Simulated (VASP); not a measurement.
# BeCo, energy along a vibration (SMASS = -2): which settings are enough?

BeCo, atoms displaced along the mode, 2 atoms in the cell. R2SCAN, energy along a line of displacements; PAW potentials Co, Be (PBE set). VASP 6.6.1.

Wanted: harmonic frequency within 1 %.

Mode: optical mode at Gamma along [111].

POSCAR of the starting run:
```
BeCo
1.0
    2.6060000000      0.0000000000      0.0000000000
    0.0000000000      2.6060000000      0.0000000000
    0.0000000000      0.0000000000      2.6060000000
Co Be
1 1
Direct
    0.4976491493      0.4976491493      0.4976491493
    0.0153728721      0.0153728721      0.0153728721

    0.0015315792   0.0015315792   0.0015315792
   -0.0100154262  -0.0100154262  -0.0100154262
```

The series start from k mesh: 7 × 7 × 7; Cutoff (eV): 360; Step along the mode (Å): 0.02; Electronic threshold (eV): 1e-7; Smearing width (eV): 0.15; Precision and projection: Accurate, reciprocal space. Each series keeps the choices made before it, and each single choice may use up half of a tolerance.

## k mesh

| k mesh | Harmonic frequency (THz) | Time (s) |
|---|---|---|
| 3 × 3 × 3 | 15.3 | 122 |
| 5 × 5 × 5 | 15.65 | 84 |
| 6 × 6 × 6 | 15.44 | 126 |
| 7 × 7 × 7 | 15.51 | 172 |
| 9 × 9 × 9 | 15.52 | 339 |
| 11 × 11 × 11 (reference) | 15.56 | 520 |

Chosen: 7 × 7 × 7, the loosest value from which every tighter one stays within half of the tolerance.

## Cutoff (eV)

| Cutoff (eV) | Harmonic frequency (THz) | Time (s) |
|---|---|---|
| 190 | 15.3 | 79 |
| 230 | 15.09 | 120 |
| 270 | 15.5 | 136 |
| 320 | 15.52 | 180 |
| 360 | 15.51 | 172 |
| 410 (reference) | 15.51 | 262 |

Chosen: 270.

## Electronic threshold (eV)

| Electronic threshold (eV) | Harmonic frequency (THz) | Time (s) |
|---|---|---|
| 0.001 | 15.49 | 88 |
| 0.0001 | 15.49 | 96 |
| 1e-5 | 15.49 | 109 |
| 1e-6 | 15.49 | 144 |
| 1e-7 | 15.49 | 215 |
| 1e-8 (reference) | 15.49 | 237 |

Chosen: 0.001.

## Smearing width (eV)

| Smearing width (eV) | Harmonic frequency (THz) | Time (s) |
|---|---|---|
| 0.4 | 15.49 | 76 |
| 0.3 | 15.49 | 76 |
| 0.2 | 15.49 | 75 |
| 0.15 | 15.49 | 88 |
| 0.1 (reference) | 15.47 | 74 |

Chosen: 0.4.

These runs use the 7 × 7 × 7 mesh.

## Precision and projection

| Precision and projection | Harmonic frequency (THz) | Time (s) |
|---|---|---|
| Accurate, reciprocal space | 15.49 | 76 |
| Normal, reciprocal space | 15.5 | 45 |
| Normal, Auto | 15.51 | 50 |

Chosen: Normal, reciprocal space, the fastest of those that stay within half of the tolerance.

Also changed on the way: Step along the mode (Å): 0.04.

## All choices together

| Input | Harmonic frequency (THz) | Time (s) |
|---|---|---|
| defaults on a coarse mesh (naive) | 15.79 | 8.4 |
| chosen settings | 15.5 | 45 |
| reference settings throughout | 15.6 | 914 |

The tolerance is met.

## The input

INCAR:
```
METAGGA  = R2SCAN         # meta-GGA
LMIXTAU  = True         
PREC     = Normal         # precision mode
ENCUT    = 270            # plane-wave cutoff, eV
EDIFF    = 0.001          # SCF threshold, eV
ALGO     = Normal         # electronic algorithm
LREAL    = False          # projectors in reciprocal space
LASPH    = True           # aspherical terms in the spheres
ISMEAR   = 1              # smearing method
SIGMA    = 0.4            # smearing width, eV
ISYM     = 0            
LWAVE    = False          # write WAVECAR
LCHARG   = False          # write CHGCAR
IBRION   = 0              # ionic algorithm
SMASS    = -2           
POTIM    = 1              # step
NSW      = 9              # ionic steps
NELMIN   = 4            
KPAR     = 2            
ISPIN    = 2              # spin polarisation
MAGMOM   = 2 0            # initial moments
```

KPOINTS:
```
Automatic mesh
0
Gamma
  7 7 7
  0 0 0
```

POSCAR:
```
BeCo
1.0
    2.6060000000      0.0000000000      0.0000000000
    0.0000000000      2.6060000000      0.0000000000
    0.0000000000      0.0000000000      2.6060000000
Co Be
1 1
Direct
    0.4952982987      0.4952982987      0.4952982987
    0.0307457442      0.0307457442      0.0307457442

    0.0030631584   0.0030631584   0.0030631584
   -0.0200308524  -0.0200308524  -0.0200308524
```

Commands:
```
cat potpaw_PBE.64/Co/POTCAR potpaw_PBE.64/Be/POTCAR > POTCAR
mpirun -np 2 vasp_std > vasp.out
```

Limits: NELMIN = 4 forces that many electronic steps, so a loose EDIFF looks better here than it is.

The chosen input took VASP 6.6.1 45 s on 2 cores (AMD EPYC 7R13 (Zen 3)), a shared host.

## An input that fails: electronic threshold far too loose

It runs to its end, but against the unchanged starting input it is off by 28 % in the harmonic frequency.

Changes against the starting input:
```
- EDIFF = 1e-07
- NELMIN = 4
+ EDIFF = 0.1
```
